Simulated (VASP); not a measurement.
# Ti2BRh6 (Fm-3m) in VASP: single point with PBEsol

Aim: the single point of Ti2BRh6 with PBEsol.

Program: VASP 6.6.1. These are calculated values, not measurements. Logs are shortened: lines on timing, memory, paths and dates and some standing lists are left out, and cuts for length are marked.

### Step 1. The cell of the first run

The structure is cubic, space group Fm-3m (No. 225). The conventional cell has a = 7.844 Å, b = 7.844 Å, c = 7.844 Å, α = 90.00°, β = 90.00°, γ = 90.00°. Within 3.7 Å of Ti (site symmetry -43m) lie 12 Rh at 2.77 Å and 4 B at 3.40 Å. Within 2.7 Å of B (site symmetry m-3m) lie 6 Rh at 2.03 Å. Rh (site symmetry 4mm) has 1 B at 2.03 Å and 8 Rh at 2.68 to 2.86 Å and 4 Ti at 2.77 Å within 2.9 Å.

### Step 2. Single point, PBEsol

INCAR reads:

```
SYSTEM = Ti2BRh6
PREC = Accurate ; ENCUT = 520
EDIFF = 1E-6 ; ISMEAR = -1
SIGMA = 0.05 ; LREAL = .FALSE.
LASPH = .TRUE. ; NELM = 100
ALGO = Normal ; ISIF = 2
LWAVE = .FALSE. ; LCHARG = .FALSE.
GGA = PS ; NBANDS = 68
```

KPOINTS reads:

```
regular mesh
0
G
  5 5 5
  0 0 0
```

POSCAR reads:

```
Ti2BRh6
1.0
    0.0000000000      3.9218370000      3.9218370000
    3.9218370000      0.0000000000      3.9218370000
    3.9218370000      3.9218370000      0.0000000000
Ti B Rh
2 1 6
Direct
    0.2500000000      0.2500000000      0.2500000000
    0.7500000000      0.7500000000      0.7500000000
    0.5000000000      0.5000000000      0.5000000000
    0.7582200000      0.2417800000      0.7582200000
    0.7582200000      0.2417800000      0.2417800000
    0.7582200000      0.7582200000      0.2417800000
    0.2417800000      0.7582200000      0.2417800000
    0.2417800000      0.2417800000      0.7582200000
    0.2417800000      0.7582200000      0.7582200000
```

Potentials or basis: VASP PAW PBE potentials, release 64 (Ti_sv, B, Rh_pv).

Command:

```bash
$ cat potpaw_PBE.64/Ti_sv/POTCAR potpaw_PBE.64/B/POTCAR potpaw_PBE.64/Rh_pv/POTCAR > POTCAR
$ mpirun -np 1 vasp_std > vasp.out
```

OUTCAR:

```text
SYSTEM = Ti2BRh6
   PREC = Accurate
   ENCUT = 520
   EDIFF = 1E-6
   ISMEAR = -1
   LREAL = .FALSE.
   LASPH = .TRUE.
   NELM = 100
   ISIF = 2
   GGA = PS

 ion  position               nearest neighbor table
   1  0.250  0.250  0.250-   4 2.77   5 2.77   6 2.77   6 2.77   7 2.77   9 2.77   4 2.77   8 2.77
                             9 2.77   5 2.77   7 2.77   8 2.77
   2  0.750  0.750  0.750-   4 2.77   6 2.77   9 2.77   5 2.77   6 2.77   7 2.77   4 2.77   5 2.77
                             8 2.77   7 2.77   8 2.77   9 2.77
   3  0.500  0.500  0.500-   4 2.03   5 2.03   6 2.03   7 2.03   8 2.03   9 2.03
   4  0.758  0.242  0.758-   3 2.03   5 2.68   6 2.68   8 2.68   9 2.68   2 2.77   2 2.77   1 2.77
                             1 2.77   5 2.86   9 2.86   6 2.86   8 2.86
   5  0.758  0.242  0.242-   3 2.03   4 2.68   6 2.68   7 2.68   8 2.68   1 2.77   2 2.77   2 2.77
                             1 2.77   4 2.86   7 2.86   8 2.86   6 2.86
   6  0.758  0.758  0.242-   3 2.03   4 2.68   5 2.68   7 2.68   9 2.68   2 2.77   2 2.77   1 2.77
                             1 2.77   5 2.86   9 2.86   4 2.86   7 2.86
   7  0.242  0.758  0.242-   3 2.03   5 2.68   6 2.68   8 2.68   9 2.68   1 2.77   2 2.77   2 2.77
                             1 2.77   6 2.86   9 2.86   8 2.86   5 2.86
   8  0.242  0.242  0.758-   3 2.03   4 2.68   5 2.68   7 2.68   9 2.68   1 2.77   2 2.77   2 2.77
                             1 2.77   7 2.86   5 2.86   4 2.86   9 2.86
   9  0.242  0.758  0.758-   3 2.03   4 2.68   6 2.68   7 2.68   8 2.68   2 2.77   2 2.77   1 2.77
                             1 2.77   6 2.86   7 2.86   4 2.86   8 2.86

  LATTYP: Found a face centered cubic cell.
 ALAT       =     7.8436740000

  Lattice vectors:

 A1 = (   0.0000000000,   3.9218370000,   3.9218370000)
 A2 = (   3.9218370000,   0.0000000000,   3.9218370000)
 A3 = (   3.9218370000,   3.9218370000,   0.0000000000)

Analysis of symmetry for initial positions (statically):
=====================================================================
 Subroutine PRICEL returns:
 Original cell was already a primitive cell.

 Routine SETGRP: Setting up the symmetry group for a
 face centered cubic supercell.

 Subroutine GETGRP returns: Found 48 space group operations
 (whereof 48 operations were pure point group operations)
 out of a pool of 48 trial point group operations.

The static configuration has the point symmetry O_h .

Analysis of symmetry for dynamics (positions and initial velocities):
=====================================================================
 Subroutine PRICEL returns:
 Original cell was already a primitive cell.

 Routine SETGRP: Setting up the symmetry group for a
 face centered cubic supercell.

 Subroutine GETGRP returns: Found 48 space group operations
[... 114 lines left out ...]
   NUPDOWN=      -1.0000    fix difference up-down
   EMIN   =  10.00;   EMAX   =-10.00  energy-range for DOS
   EFERMI =   0.00;   METHOD = LEGACY
   ISMEAR =    -1;   SIGMA  =   0.05  broadening in eV -4-tet -1-fermi 0-gaus
   EFERMI_NEDOS =   21; number of points for ismear=-14 and -15
   IALGO  =     38    algorithm
   IMIX   =      4    mixing-type and parameters
     AMIX     =   0.40;   BMIX     =  1.00
     AMIX_MAG =   1.60;   BMIX_MAG =  1.00
  volume/ion in A,a.u.               =      13.40        90.46
  Fermi-wavevector in a.u.,A,eV,Ry     =   1.620456  3.062218 35.727235  2.625878
  Thomas-Fermi vector in A             =   2.714392
   LORBIT       =      0    0 simple, 1 ext, 2 COOP (PROOUT), +10 PAW based schemes
   GGA     = PS    functional components
   LHFCALC =     F    Hartree Fock is set to
   AEXX    =    0.0000 exact exchange contribution
   IVDW    =     0    specifies the selected vdW correction
   LEPSILON=     F    determine dielectric tensor
   LRPA    =     F    only Hartree local field effects (RPA)
 non-spin polarized calculation
  energy-cutoff  :      520.00
  volume of cell :      120.64
 maximum number of plane-waves:      3287
 NGX is ok and might be reduce to    42
   NGX = 21   NGY = 21   NGZ = 21

 number of electron     117.0000010 magnetization

 Free energy of the ion-electron system (eV)
  ---------------------------------------------------
  ext. energy  EPLUGINS =         0.00000000
  ---------------------------------------------------
  free energy    TOTEN  =       -78.84758140 eV

  energy without entropy =      -78.80060282  energy(sigma->0) =      -78.82409211

 E-fermi :  10.7563     XC(G=0): -13.5434

 val. band max:       10.7537831156   @ k =  -0.4000   0.2000   0.0000
 cond. band min:      10.8541188462   @ k =   0.2000   0.0000   0.0000
 fundamental gap:      0.1003357306
 Fermi energy:        10.7562869514

 k-point     1 :       0.0000    0.0000    0.0000
  band No.  band energies     occupation
      1     -46.4555      2.00000
      2     -46.4536      2.00000
      3     -36.1815      2.00000
      4     -35.9539      2.00000
      5     -35.9539      2.00000
      6     -35.9539      2.00000
[... 699 lines left out ...]
     67      12.3795      0.00000
     68      12.6268      0.00000

------------------------ aborting loop because EDIFF is reached ----------------------------------------

  FORCE on cell =-STRESS in cart. coord.  units (eV):
  Direction    XX          YY          ZZ          XY          YZ          ZX
  --------------------------------------------------------------------------------------
  -------------------------------------------------------------------------------------
  Total       -3.3145738     -3.3145738     -3.3145738     -0.0000000     -0.0000000      0.0000000
  in kB      -44.0189481    -44.0189481    -44.0189481     -0.0000000     -0.0000000      0.0000000
  external PRESSURE =     -44.0189481 kB  Pullay stress =       0.0000000 kB

 VOLUME and BASIS-vectors are now :
 -----------------------------------------------------------------------------
  energy-cutoff  :      520.00
  volume of cell :      120.64
      direct lattice vectors                 reciprocal lattice vectors
     0.000000000  3.921837000  3.921837000    -0.127491275  0.127491275  0.127491275
     3.921837000  0.000000000  3.921837000     0.127491275 -0.127491275  0.127491275
     3.921837000  3.921837000  0.000000000     0.127491275  0.127491275 -0.127491275

 POSITION                                       TOTAL-FORCE (eV/Angst)
 -----------------------------------------------------------------------------------
      1.96092      1.96092      1.96092         0.000000     -0.000000     -0.000000
      5.88276      5.88276      5.88276         0.000000      0.000000     -0.000000
      3.92184      3.92184      3.92184         0.000000      0.000000     -0.000000
      3.92184      5.94723      3.92184         0.000000      0.106417     -0.000000
      1.89644      3.92184      3.92184        -0.106417      0.000000     -0.000000
      3.92184      3.92184      5.94723         0.000000      0.000000      0.106417
      3.92184      1.89644      3.92184         0.000000     -0.106417     -0.000000
      3.92184      3.92184      1.89644         0.000000      0.000000     -0.106417
      5.94723      3.92184      3.92184         0.106417      0.000000     -0.000000
 -----------------------------------------------------------------------------------
    total drift:                                0.000000      0.000000      0.000000

  FREE ENERGIE OF THE ION-ELECTRON SYSTEM (eV)
  ---------------------------------------------------
  free  energy   TOTEN  =       -78.8475814029 eV

  energy  without entropy=      -78.8006028228  energy(sigma->0) =      -78.82409211
```

Run time: 2.1 min. Hardware: 1 thread of AMD EPYC 7R13, shared host; peak memory 0.26 GiB.

What came out:

- Free energy: -78.8476 eV
- Pressure: -4.4 GPa
- Largest force: 0.106 eV/Å
- Band gap on the k mesh: zero (an odd number of electrons rules out a gap without spin polarisation)

Forces in eV/Å, atoms in the order of the input:
```
Ti   0.000  0.000  0.000
Ti   0.000  0.000  0.000
B    0.000  0.000  0.000
Rh   0.000  0.106  0.000
Rh  -0.106  0.000  0.000
Rh   0.000  0.000  0.106
Rh   0.000 -0.106  0.000
Rh   0.000  0.000 -0.106
Rh   0.106  0.000  0.000
```

Levels at points of the mesh, in eV from the Fermi level:
```
           k point  band 56  band 57  band 58  band 59  band 60  band 61
(0.00, 0.00, 0.00)     0.63     0.63     0.63     0.71     0.71     0.71
```

Caveat: the cell stands under tension; the PAW data sets were made with another functional, which shifts forces and pressure a little.
